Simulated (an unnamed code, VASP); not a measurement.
## BN: VASP beside the unnamed code

One calculation is typed for both programs; each brings its own data sets. How far apart do they land? The cell is taken from a series of runs on this material, whose earlier steps may have relaxed, scaled, displaced or heated it; both programs get it as it stands.

Method: plane waves, with VASP 6.6.1 beside it; PBEsol with D3(BJ), in the unnamed code.

**1. Starting point**

The structure is hexagonal, space group P6_3/mmc (No. 194). The conventional cell has a = 2.497 Å, b = 2.497 Å, c = 6.172 Å, α = 90.00°, β = 90.00°, γ = 120.00°. Nearest to B lie 3 N at 1.44 Å. Nearest to N lie 3 B at 1.44 Å. Farther neighbours and most contacts between anions are not listed.

Structure file:

```cif
data_structure
_symmetry_space_group_name_H-M 'P 1'
_symmetry_Int_Tables_number 1
_cell_length_a 2.4966
_cell_length_b 2.4966
_cell_length_c 6.1722
_cell_angle_alpha 90.000
_cell_angle_beta 90.000
_cell_angle_gamma 120.000
_cell_volume 33.32
loop_
_atom_site_label
_atom_site_type_symbol
_atom_site_fract_x
_atom_site_fract_y
_atom_site_fract_z
_atom_site_occupancy
B1 B 0.33333 0.66667 0.25000 1
B2 B 0.66667 0.33333 0.75000 1
N3 N 0.33333 0.66667 0.75000 1
N4 N 0.66667 0.33333 0.25000 1
```

**2. The unnamed code: zone-centre phonons, PBEsol with D3(BJ)**

The unnamed code runs on its PAW soft_1 files.

Second derivatives magnify differences that forces hide, and they need a tight electronic threshold.

Input file input.yaml:

```yaml
crystal:
  lattice:
    - [2.4966296148, 0.0, 0.0]
    - [-1.2483148074, 2.1621446702, 0.0]
    - [0.0, 0.0, 6.1722404767]
  atoms:
    - { symbol: B, position: [0.3333333333, 0.6666666667, 0.25] }
    - { symbol: B, position: [0.6666666667, 0.3333333333, 0.75] }
    - { symbol: "N", position: [0.3333333333, 0.6666666667, 0.75] }
    - { symbol: "N", position: [0.6666666667, 0.3333333333, 0.25] }
kpoints:
  mp_grid: { grid: [12, 12, 4] }
hamiltonian:
  xc: pbesol
  dispersion: d3bj
  pseudopotentials: { kind: paw, paw: { folder: soft_1 }, xc_functional: pbe }
scf:
  occupations: { method: fixed }
output:
  eigenvalues: true
phonons:
  method: dfpt
  dielectric: true
  rigid_motions: translations
```

Launch:

```sh
$ dft run input.yaml --threads 4 --pin off --max-ram 16384MiB --backend cpu --events-out ev --progress --plain --runs-dir out
```

Numbers of over 12 decimals in the logs are rounded to 6 here.

Log:

```text
Engine: dft, aarch64-unknown-linux-gnu
Pseudopotentials: kind: paw
Pseudopotential: B, paw, valence charge 3, recommended cutoff 420 eV (normal), soft_1/B.paw
Pseudopotential: N, paw, valence charge 5, recommended cutoff 420 eV (normal), soft_1/N.paw
Functional definition: PBEsol
  exchange = pbesol_x
  correlation = pbesol_c
Crystal: 4 atoms, lattice volume = 33.318 Å³
Basis set: ecut = 420 eV, 639 PW (Γ), exchange–correlation on 36×36×96 points (8 copies of the dense FFT grid, shifted against one another)
Bands: 12, of which v1, the nominal top of the filled ones, is band 8 counted from 1 (7 counted from 0)
Symmetry: 24 space group operations
k-points: 164 of 576 (irreducible under 2 space group operations, time reversal used)
Non-local potential: B, projectors of the file, l = 0: 2, l = 1: 2, l = 2: 1
Non-local potential: N, projectors of the file, l = 0: 2, l = 1: 2, l = 2: 1
PAW form: soft (Blöchl's): semilocal exchange-correlation on the pseudo side does not see the compensation charge
PAW frozen core: B, regenerated for the run's functional, and the local potential with it (the file was generated under x = pbe(κ = 0.804, μ = 0.219515), c = pbe(β = 0.066725))
PAW frozen core: N, regenerated for the run's functional, and the local potential with it (the file was generated under x = pbe(κ = 0.804, μ = 0.219515), c = pbe(β = 0.066725))
PAW one-centre angular grid: B, 110 points (default); XC on 64 Gauss nodes
PAW one-centre angular grid: N, 110 points (default); XC on 64 Gauss nodes
Initial density: superposition of atomic densities (chi_scale 0.1, normalization cell, long waves kept (reshape's long-wave potential 0.00 eV rms))
Initial wavefunctions: pseudopotential atomic-orbital guess
Functional: x = pbesol(κ = 0.804, μ = 0.123457), c = pbesol(β = 0.046)
SCF iter   1: F=—  HF=-1070.462441 eV  |F-HF|=—  |Δ(HF+E_count)|=         —  Δρ=1.48e-1  dr2=6.94e0  ethr=3.10e-3  ⟨swp⟩=5.0  Hψ=10292  notcnv=0  defer=199
preconditioner: auto → none  [insulator: Δε(μ)=5.551 eV  Ē_g=17.087 eV  n_scr=4 (ndim 8)  ℏωp=25.7 eV  f_vac=0.000  ε∞_Penn≈3.3]
SCF iter   2: F=—  HF=-1068.208717 eV  |F-HF|=—  |Δ(HF+E_count)|=    2.25e0  Δρ=6.86e-2  dr2=8.26e-1  ethr=3.10e-3  ⟨swp⟩=3.0  Hψ=5547  notcnv=0  defer=293
SCF iter   3: F=—  HF=-1067.984765 eV  |F-HF|=—  |Δ(HF+E_count)|=   2.24e-1  Δρ=2.29e-2  dr2=9.53e-2  ethr=3.10e-3  ⟨swp⟩=2.6  Hψ=4252  notcnv=0  defer=301
SCF iter   4: F=—  HF=-1067.970390 eV  |F-HF|=—  |Δ(HF+E_count)|=   1.44e-2  Δρ=9.24e-3  dr2=1.63e-2  ethr=5.95e-4  ⟨swp⟩=1.5  Hψ=2525  notcnv=0  defer=307
SCF iter   5: F=—  HF=-1067.967896 eV  |F-HF|=—  |Δ(HF+E_count)|=   2.49e-3  Δρ=1.57e-3  dr2=4.47e-4  ethr=1.02e-4  ⟨swp⟩=3.0  Hψ=3622  notcnv=0  defer=328
SCF iter   6: F=—  HF=-1067.967889 eV  |F-HF|=—  |Δ(HF+E_count)|=   7.06e-6  Δρ=2.10e-4  dr2=8.60e-6  ethr=2.79e-6  ⟨swp⟩=2.1  Hψ=3234  notcnv=0  defer=305
SCF iter   7: F=—  HF=-1067.967887 eV  |F-HF|=—  |Δ(HF+E_count)|=   1.22e-6  Δρ=1.11e-5  dr2=3.10e-8  ethr=5.37e-8  ⟨swp⟩=2.6  Hψ=3368  notcnv=0  defer=12
SCF iter   8: F=—  HF=-1067.967887 eV  |F-HF|=—  |Δ(HF+E_count)|=   3.93e-7  Δρ=2.82e-7  dr2=1.45e-11  ethr=1.00e-12  ⟨swp⟩=6.8  Hψ=14602  notcnv=0
SCF iter   9: F=-1067.967887 eV  HF=-1067.967887 eV  |F-HF|=4.55e-13  |Δ(HF+E_count)|=  6.82e-12  Δρ=2.83e-8  dr2=1.15e-13  ethr=1.00e-12  ⟨swp⟩=4.0  Hψ=8406  notcnv=0
SCF 1 converged in 9 iterations: F = -1067.967887 eV  dr2 = 1.15e-13
  greatest PAW one-centre occupation: 0.799 electrons in one spin orbital (limit 2), on the N atom at site 3 (counted from 0), in its partial waves of l = 0
DFPT response loops at Γ: preconditioner auto → Resta (q_TF=auto, 2.414 Å⁻¹)  ε∞=3.9 (no band partly filled); β = 1.00, the filter's whole step (`scf.mixing.beta` (0.50) is not read by the response loops at its default; to damp them type it under 1.00, their step now; it binds the ground state too); Broyden in place of MSR1
SCF converged after 9 iterations
Free energy (F): -1067.967887 eV
Harris-Foulkes:  -1067.967887 eV  (|F-HF|=4.55e-13)
Internal energy: -1067.967887 eV  (E = F + TS)
E sigma→0 (E₀):  -1067.967887 eV
Fermi energy:    5.575723 eV
--- Per-component energies (eV) ---
  E_band       = -25.921671
  E_kinetic    = 362.990031
  E_local      = -588.900265  (includes V_loc(G=0)·N_el)
  E_nonlocal   = 86.803028
  E_hartree    = 193.643159
  E_xc         = -182.509008
  E_vxc        = -226.172707  (∫ρ·V_xc dr)
  E_paw        = -398.400987  (= ΣΔE_a)
  E_vpaw       = -47.929764  (= ΣTr[D̂ρ^β])
  E_aug_tail   = 0.001691  (compensation charges beyond the density's cutoff)
  E_ewald      = -541.244071
  E_disp       = -0.437084  (pairwise vdW)
  E_core_change = 0.085619  (= ΣΔE_core)
  E_smearing   = -0.000000  (= −TS)
  E_closure    = -0.000000  (closes the sum)
  Σ components = -1067.967887   (vs F -1067.967887, Δ=0.00e0)
--- Band table (eV; the first three rows and the last of 164) ---
  k-point 0: bands = [... 4 lower, 4.2028, 4.2028, 4.2788, 4.2788, 11.1005, 16.5910, 17.0557, 17.0557]
  k-point 1: bands = [... 4 lower, 4.2137, 4.2137, 4.2679, 4.2679, 11.9794, 15.7845, 17.0870, 17.0870]
  k-point 2: bands = [... 4 lower, 4.2404, 4.2404, 4.2404, 4.2404, 13.9234, 13.9234, 17.1643, 17.1643]
  k-point 163: bands = [... 4 lower, -0.3669, -0.3669, 4.3399, 4.3399, 11.1623, 11.1623, 17.7869, 17.7869]
--- Phonons (Γ-DFPT): 4 representative perturbations + reference, on 164 of 576 k-points (Σ response iterations 12) ---
  k mesh reduced under 2 symmetry operations, with k and −k counted as one. Each operation leaves every solved perturbation unchanged. A smaller set is not considered because the run solves the response to a homogeneous field
  ASR residual: 1.152e-5 → 0.000e0 eV/Å²; symmetrization residual: 7.805e-7 eV/Å²
  pairwise dispersion correction: d3bj (s6 = 1.0, s8 = 2.9491, a1 = 0.4466, a2_bohr = 6.1742), with the weights of each atom's references fixed at the reference crystal's, and the forces and stress that the weights' published response gives there kept as a pressure on the atom's counted neighbours (hamiltonian.dispersion)
  ASR residual per site (eV/Å²): 7.04e-6 7.04e-6 1.15e-5 1.15e-5
  Γ frequencies (cm⁻¹): 0.00 0.00 0.00 65.35 65.35 161.41 713.50 787.74 1376.95 1376.95 1377.53 1377.53
  ε∞ (high-frequency dielectric tensor):
        5.045127     0.000000     0.000000
        0.000000     5.045127    -0.000000
        0.000000     0.000000     3.158519
  ε⁰ (static dielectric tensor: ions relaxed, cell fixed):
        6.929191    -0.000000     0.000000
       -0.000000     6.929191     0.000000
        0.000000     0.000000     3.991180
  ε⁰ − ε∞ (ionic part):
        1.884064    -0.000000     0.000000
       -0.000000     1.884064     0.000000
        0.000000     0.000000     0.832661
  softest optical mode at Γ: 65.35 cm⁻¹; the repairs (sum rule, projections) moved no ω² at Γ by more than (0.68 cm⁻¹)²
  Born effective charges Z* (e; rows j = field, columns β = displacement):
    site 0:
         2.71640    0.00000    0.00000
         0.00000    2.71640    0.00000
         0.00000   -0.00000    0.93573
    site 1:
         2.71640   -0.00000    0.00000
        -0.00000    2.71640    0.00000
        -0.00000   -0.00000    0.93573
    site 2:
        -2.71640    0.00000   -0.00000
        -0.00000   -2.71640   -0.00000
        -0.00000    0.00000   -0.93573
    site 3:
        -2.71640   -0.00000   -0.00000
         0.00000   -2.71640   -0.00000
         0.00000    0.00000   -0.93573
  Z* charge neutrality: 6.445e-6 e pre-enforcement
  k-mesh period / interband length: 24.7 Å / 1.20 Å = 20.52 at k = (0.0000, 0.0000, 0.0000), direct gap 6.822 eV — 14 or more, which is no proof of convergence
  optical modes at Γ without the LO–TO term, one row a degenerate level:
      ω (cm⁻¹)  modes    IR ((D/Å)²/amu)
         65.35      2             0.0000
        161.41      1             0.0000
        713.50      1             6.6218
[...]
optical modes at Γ + LO–TO along q̂ = [1.0000, 0.0000, 0.0000]:
      ω (cm⁻¹)  modes    IR ((D/Å)²/amu)
[...]
optical modes at Γ + LO–TO along q̂ = [0.0000, 1.0000, 0.0000]:
      ω (cm⁻¹)  modes    IR ((D/Å)²/amu)
[...]
1377.53      2             0.0000
       1613.71      1            55.8029
  optical modes at Γ + LO–TO along q̂ = [0.0000, 0.0000, 1.0000]:
      ω (cm⁻¹)  modes    IR ((D/Å)²/amu)
         65.35      2             0.0000
        161.41      1             0.0000
        787.74      1             0.0000
        802.05      1             6.6218
       1376.95      2           111.6058
       1377.53      2             0.0000
```

The job ended after 11 s (4 threads of Arm Neoverse V2, shared host; peak memory 0.54 GiB).

Reading the cycles: dr2 is the Hartree energy of the density residual (eV), the measure of convergence; HF is the Harris–Foulkes estimate of the energy, which meets the free energy F at convergence.

(Part 1 of 2 ends here.)

[Lines on the potential files, build, host, timing and source positions are cut from VASP's logs without a mark.]

[Logs are printed without paths, hosts, clocks, repeated set-up lines and the standing remarks that a program may print on its own settings, such as how far it seeks lower states.]

[Hosts, paths, dates, database ids (printed as entryN), source tags and the programs' standing remarks are cut or masked in the printed files.]

[VASP runs that did not converge can be left out without a line of their own.]
